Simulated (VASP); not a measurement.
# CaGdS2 (P4/mmm) in VASP: a series of runs

CaGdS2 is run at these levels: LDA+U; tasks: single point.

All numbers are computed with VASP 6.6.1; they aren't measurements. Logs are shortened: lines on timing, memory, paths and dates and some standing lists are left out, and cuts for length are marked.

## (1) The cell of the first run

Symmetry: P4/mmm, No. 123, tetragonal system. The conventional cell has a = 3.977 Å, b = 3.977 Å, c = 5.647 Å, α = 90.00°, β = 90.00°, γ = 90.00°. Ca (site symmetry 4/mmm) has 6 S at 2.81 to 2.82 Å within 3.7 Å. Within 3.7 Å of Gd (site symmetry 4/mmm) lie 6 S at 2.81 to 2.82 Å. S (site symmetry 4/mmm) has 4 Gd at 2.81 Å and 2 Ca at 2.82 Å within 3.7 Å. S (site symmetry 4/mmm) has 4 Ca at 2.81 Å and 2 Gd at 2.82 Å within 3.7 Å.

## (2) Single point, LDA+U, collinear spin, ferromagnetic start

The input, INCAR:

```
PREC = Accurate ; ENCUT = 520
EDIFF = 1E-6 ; ISMEAR = -1
SIGMA = 0.1 ; LREAL = False
LASPH = True ; NELM = 150
ALGO = Normal ; ISIF = 2
LWAVE = False ; LCHARG = True
ISPIN = 2 ; MAGMOM = 0 4.9 0 0
LORBIT = 11 ; LMAXMIX = 6
LDAU = True ; LDAUTYPE = 2
LDAUL = -1 3 -1 ; LDAUU = 0 6 0
LDAUJ = 0 0 0 ; LDAUPRINT = 1
GGA = CA ; LELF = True
LVHAR = True ; NBANDS = 32
```

The input, KPOINTS:

```
regular mesh
0
Gamma
  2 2 2
```

The input, POSCAR:

```
CaGdS2
1.0
    3.9774600000      0.0000000000      0.0000000000
    0.0000000000      3.9774600000      0.0000000000
    0.0000000000      0.0000000000      5.6472400000
Ca Gd S
1 1 2
Direct
    0.0000000000      0.0000000000      0.0000000000
    0.5000000000      0.5000000000      0.5000000000
    0.0000000000      0.0000000000      0.5000000000
    0.5000000000      0.5000000000      0.0000000000
```

Potentials or basis: VASP PAW PBE potentials, release 64 (Ca_sv, Gd, S).

On the command line:

```
> cat potpaw_PBE.64/Ca_sv/POTCAR potpaw_PBE.64/Gd/POTCAR potpaw_PBE.64/S/POTCAR > POTCAR
> mpirun -np 1 vasp_std > vasp.out
```

OUTCAR:

```text
PREC = Accurate
   ENCUT = 520
   EDIFF = 1E-6
   ISMEAR = -1
   LREAL = False
   LASPH = True
   NELM = 150
   ISIF = 2
   ISPIN = 2
   LORBIT = 11
   GGA = CA

 ion  position               nearest neighbor table
   1  0.000  0.000  0.000-   4 2.81   4 2.81   4 2.81   4 2.81   3 2.82   3 2.82
   2  0.500  0.500  0.500-   3 2.81   3 2.81   3 2.81   3 2.81   4 2.82   4 2.82
   3  0.000  0.000  0.500-   2 2.81   2 2.81   2 2.81   2 2.81   1 2.82   1 2.82
   4  0.500  0.500  0.000-   1 2.81   1 2.81   1 2.81   1 2.81   2 2.82   2 2.82

  LATTYP: Found a simple tetragonal cell.
 ALAT       =     3.9774600000
 C/A-ratio  =     1.4198106329

  Lattice vectors:

 A1 = (   3.9774600000,   0.0000000000,   0.0000000000)
 A2 = (   0.0000000000,   3.9774600000,   0.0000000000)
 A3 = (   0.0000000000,   0.0000000000,   5.6472400000)

Analysis of symmetry for initial positions (statically):
=====================================================================
 Subroutine PRICEL returns:
 Original cell was already a primitive cell.

 Routine SETGRP: Setting up the symmetry group for a
 simple tetragonal supercell.

 Subroutine GETGRP returns: Found 16 space group operations
 (whereof 16 operations were pure point group operations)
 out of a pool of 16 trial point group operations.

The static configuration has the point symmetry D_4h.

Analysis of symmetry for dynamics (positions and initial velocities):
=====================================================================
 Subroutine PRICEL returns:
 Original cell was already a primitive cell.

 Routine SETGRP: Setting up the symmetry group for a
 simple tetragonal supercell.

 Subroutine GETGRP returns: Found 16 space group operations
 (whereof 16 operations were pure point group operations)
 out of a pool of 16 trial point group operations.

The dynamic configuration has the point symmetry D_4h.

Analysis of structural, dynamic, and magnetic symmetry:
=====================================================================
 Subroutine PRICEL returns:
 Original cell was already a primitive cell.

 Routine SETGRP: Setting up the symmetry group for a
 simple tetragonal supercell.

 Subroutine GETGRP returns: Found 16 space group operations
 (whereof 16 operations were pure point group operations)
[... 167 lines left out ...]
  o =  0.9926  v =  0.8480 -0.0000 -0.5300 -0.0000 -0.0000 -0.0000 -0.0000  0.0000  0.0000  0.0000  0.0000  0.0000  0.0000  0.0000      0.0000  0.0000  0.0000  0.0000  0.0000  0.0000  0.0000  0.0000  0.0000  0.0000  0.0000  0.0000  0.0000  0.0000
  o =  0.9926  v =  0.0000 -0.0000  0.0000 -0.0000 -0.5300 -0.0000 -0.8480  0.0000  0.0000  0.0000  0.0000  0.0000  0.0000  0.0000      0.0000  0.0000  0.0000  0.0000  0.0000  0.0000  0.0000  0.0000  0.0000  0.0000  0.0000  0.0000  0.0000  0.0000

 number of electron      39.9999986 magnetization       7.0002607

 Free energy of the ion-electron system (eV)
  ---------------------------------------------------
  ext. energy  EPLUGINS =         0.00000000
  ---------------------------------------------------
  free energy    TOTEN  =       -31.88632087 eV

  energy without entropy =      -31.88573473  energy(sigma->0) =      -31.88602780

 E-fermi :   5.0823     XC(G=0): -10.3798

 val. band max:        4.4836738776   @ k =   0.0000   0.0000   0.5000
 cond. band min:       5.7169172267   @ k =   0.0000   0.0000   0.5000
 fundamental gap:      1.2332433491
 Fermi energy:         5.0823362653

 spin component 1

 k-point     1 :       0.0000    0.0000    0.0000
  band No.  band energies     occupation
      1     -40.4400      1.00000
      2     -35.5299      1.00000
      3     -18.0665      1.00000
      4     -17.8891      1.00000
      5     -17.8891      1.00000
      6     -16.8897      1.00000
[... 199 lines left out ...]
     31       9.0706      0.00000
     32       9.4516      0.00000
 Fermi energy:         5.0823362653

 spin component 2

 k-point     1 :       0.0000    0.0000    0.0000
  band No.  band energies     occupation
      1     -37.5634      1.00000
      2     -35.5352      1.00000
      3     -16.9209      1.00000
      4     -16.8612      1.00000
      5     -16.8612      1.00000
      6     -15.9926      1.00000
[... 199 lines left out ...]
     31       9.5005      0.00000
     32       9.8133      0.00000

------------------------ aborting loop because EDIFF is reached ----------------------------------------

  FORCE on cell =-STRESS in cart. coord.  units (eV):
  Direction    XX          YY          ZZ          XY          YZ          ZX
  --------------------------------------------------------------------------------------
  -------------------------------------------------------------------------------------
  Total       -2.3747641     -2.3747641     -3.1861024      0.0000000      0.0000000      0.0000000
  in kB      -42.5876011    -42.5876011    -57.1376562      0.0000000      0.0000000      0.0000000
  external PRESSURE =     -47.4376195 kB  Pullay stress =       0.0000000 kB

 VOLUME and BASIS-vectors are now :
 -----------------------------------------------------------------------------
  energy-cutoff  :      520.00
  volume of cell :       89.34
      direct lattice vectors                 reciprocal lattice vectors
     3.977460000  0.000000000  0.000000000     0.251416733  0.000000000  0.000000000
     0.000000000  3.977460000  0.000000000     0.000000000  0.251416733  0.000000000
     0.000000000  0.000000000  5.647240000     0.000000000  0.000000000  0.177077652

 POSITION                                       TOTAL-FORCE (eV/Angst)
 -----------------------------------------------------------------------------------
      0.00000      0.00000      0.00000         0.000000      0.000000      0.000000
      1.98873      1.98873      2.82362         0.000000      0.000000      0.000000
      0.00000      0.00000      2.82362         0.000000      0.000000      0.000000
      1.98873      1.98873      0.00000         0.000000      0.000000      0.000000
 -----------------------------------------------------------------------------------
    total drift:                                0.000000      0.000000      0.000000

  FREE ENERGIE OF THE ION-ELECTRON SYSTEM (eV)
  ---------------------------------------------------
  free  energy   TOTEN  =       -31.8863208700 eV

  energy  without entropy=      -31.8857347337  energy(sigma->0) =      -31.88602780

 total charge

# of ion       s       p       d       f       tot
--------------------------------------------------
    1        2.026   5.850   0.296   0.000   8.172
    2        2.007   5.592   0.553   6.967  15.119
    3        1.295   2.444   0.000   0.000   3.739
    4        1.295   2.460   0.000   0.000   3.755
--------------------------------------------------
tot          6.623  16.345   0.850   6.967  30.784

 magnetization (x)

# of ion       s       p       d       f       tot
--------------------------------------------------
    1       -0.000  -0.000  -0.006   0.000  -0.007
    2       -0.006  -0.064   0.044   6.900   6.874
    3       -0.003  -0.014   0.000   0.000  -0.018
    4       -0.002  -0.011   0.000   0.000  -0.013
--------------------------------------------------
tot         -0.011  -0.090   0.037   6.900   6.836
```

Wall time 30 s (1 thread of Intel Xeon 6975P-C (Granite Rapids), shared host); peak memory 0.2 GiB.

What came out:

```yaml
Free_energy: -31.8863 eV
Pressure: -4.7 GPa
Net_moment: 7.00 μB per cell
Site_moments: Ca -0.01; Gd +6.87; S -0.02, -0.01 μB
Valence_electrons_inside_the_program's_atomic_spheres: Ca 8.17; Gd 15.12; S 3.74, 3.75
```

Stress tensor (GPa, compression positive):
```
-4.26  0.00  0.00
 0.00 -4.26  0.00
 0.00  0.00 -5.71
```

Eigenvalues of the final occupation matrices:
```csv
site,spin,trace,eigenvalues
site 2 f,1,6.94,0.99 0.99 0.99 0.99 0.99 0.99 0.99
site 2 f,2,0.03,0.00 0.00 0.00 0.00 0.01 0.01 0.01
```

Caveat: the k points lie up to 0.79 Å⁻¹ apart; the PAW data sets were made with another functional, which shifts forces and pressure a little; spin-orbit coupling is left out, which moves the levels of the heavy elements; a cell with one magnetic atom can't hold antiferromagnetic order, which such compounds often take. The state reached can hang on the start; a lower one may exist.

## (3) Single point, LDA+U, collinear spin, ferromagnetic start

The input, INCAR:

```
SYSTEM = CaGdS2
  PREC = Accurate
  ENCUT = 520
  EDIFF = 1E-6
  ISMEAR = -1
  SIGMA = 0.1
  LREAL = .False.
  LASPH = .True.
  NELM = 150
  ALGO = Normal
  ISIF = 2
  LWAVE = .False.
  LCHARG = .False.
  ISPIN = 2
  MAGMOM = 0 4.9 0 0
  LORBIT = 11
  LMAXMIX = 6
  LDAU = .True.
  LDAUTYPE = 2
  LDAUL = -1 3 -1
  LDAUU = 0 6 0
  LDAUJ = 0 0 0
  LDAUPRINT = 1
  GGA = CA
  NBANDS = 32
```

The input, KPOINTS:

```
regular mesh
0
Gamma
  3 3 2
  0 0 0
```

POSCAR is that of step 2.

Potentials or basis: VASP PAW PBE potentials, release 64 (Ca_sv, Gd, S).

On the command line:

```
> cat potpaw_PBE.64/Ca_sv/POTCAR potpaw_PBE.64/Gd/POTCAR potpaw_PBE.64/S/POTCAR > POTCAR
> mpirun -np 1 vasp_std > vasp.out
```

OUTCAR:

```text
SYSTEM = CaGdS2
   PREC = Accurate
   ENCUT = 520
   EDIFF = 1E-6
   ISMEAR = -1
   LREAL = .False.
   LASPH = .True.
   NELM = 150
   ISIF = 2
   ISPIN = 2
   LORBIT = 11
   GGA = CA

 ion  position               nearest neighbor table
   1  0.000  0.000  0.000-   4 2.81   4 2.81   4 2.81   4 2.81   3 2.82   3 2.82
   2  0.500  0.500  0.500-   3 2.81   3 2.81   3 2.81   3 2.81   4 2.82   4 2.82
   3  0.000  0.000  0.500-   2 2.81   2 2.81   2 2.81   2 2.81   1 2.82   1 2.82
   4  0.500  0.500  0.000-   1 2.81   1 2.81   1 2.81   1 2.81   2 2.82   2 2.82

  LATTYP: Found a simple tetragonal cell.
 ALAT       =     3.9774600000
 C/A-ratio  =     1.4198106329

  Lattice vectors:

 A1 = (   3.9774600000,   0.0000000000,   0.0000000000)
 A2 = (   0.0000000000,   3.9774600000,   0.0000000000)
 A3 = (   0.0000000000,   0.0000000000,   5.6472400000)

Analysis of symmetry for initial positions (statically):
=====================================================================
 Subroutine PRICEL returns:
 Original cell was already a primitive cell.

[... 650 lines left out ...]
  -------------------------------------------------------------------------------------
  Total       -2.4990647     -2.4990647     -3.2260499      0.0000000      0.0000000      0.0000000
  in kB      -44.8167339    -44.8167339    -57.8540507      0.0000000      0.0000000      0.0000000
  external PRESSURE =     -49.1625062 kB  Pullay stress =       0.0000000 kB

 VOLUME and BASIS-vectors are now :
 -----------------------------------------------------------------------------
  energy-cutoff  :      520.00
  volume of cell :       89.34
      direct lattice vectors                 reciprocal lattice vectors
     3.977460000  0.000000000  0.000000000     0.251416733  0.000000000  0.000000000
     0.000000000  3.977460000  0.000000000     0.000000000  0.251416733  0.000000000
     0.000000000  0.000000000  5.647240000     0.000000000  0.000000000  0.177077652

 POSITION                                       TOTAL-FORCE (eV/Angst)
 -----------------------------------------------------------------------------------
      0.00000      0.00000      0.00000         0.000000      0.000000      0.000000
      1.98873      1.98873      2.82362         0.000000      0.000000      0.000000
      0.00000      0.00000      2.82362         0.000000      0.000000      0.000000
      1.98873      1.98873      0.00000         0.000000      0.000000      0.000000
 -----------------------------------------------------------------------------------
    total drift:                                0.000000      0.000000      0.000000

  FREE ENERGIE OF THE ION-ELECTRON SYSTEM (eV)
  ---------------------------------------------------
  free  energy   TOTEN  =       -31.7658346777 eV

  energy  without entropy=      -31.7287577872  energy(sigma->0) =      -31.74729623

 total charge

# of ion       s       p       d       f       tot
--------------------------------------------------
    1        2.028   5.846   0.314   0.000   8.189
    2        2.012   5.586   0.567   6.967  15.132
    3        1.302   2.430   0.000   0.000   3.732
    4        1.301   2.434   0.000   0.000   3.735
--------------------------------------------------
tot          6.644  16.295   0.881   6.967  30.788

 magnetization (x)

# of ion       s       p       d       f       tot
--------------------------------------------------
    1       -0.000  -0.000  -0.000   0.000  -0.001
    2       -0.005  -0.064   0.077   6.896   6.905
    3       -0.003  -0.018   0.000   0.000  -0.021
    4       -0.002  -0.011   0.000   0.000  -0.013
--------------------------------------------------
tot         -0.010  -0.092   0.077   6.896   6.870
```

Run time: 30 s. Hardware: 1 thread of Intel Xeon 6975P-C (Granite Rapids), shared host; peak memory 0.19 GiB.

What came out:

```yaml
Free_energy: -31.7658 eV
Pressure: -4.9 GPa
Net_moment: 7.10 μB per cell
Site_moments: Ca -0.00; Gd +6.91; S -0.02, -0.01 μB
Valence_electrons_inside_the_program's_atomic_spheres: Ca 8.19; Gd 15.13; S 3.73
```

Eigenvalues of the final occupation matrices:
| site | spin | trace | eigenvalues |
| --- | --- | --- | --- |
| site 2 f | 1 | 6.94 | 0.99 0.99 0.99 0.99 0.99 0.99 0.99 |
| site 2 f | 2 | 0.04 | 0.00 0.00 0.00 0.00 0.01 0.01 0.01 |

Caveat: the k points lie up to 0.56 Å⁻¹ apart; the PAW data sets were made with another functional, which shifts forces and pressure a little; spin-orbit coupling is left out, which moves the levels of the heavy elements; a cell with one magnetic atom can't hold antiferromagnetic order, which such compounds often take. The state reached can hang on the start; a lower one may exist.

(Part 1 of 2 ends here.)
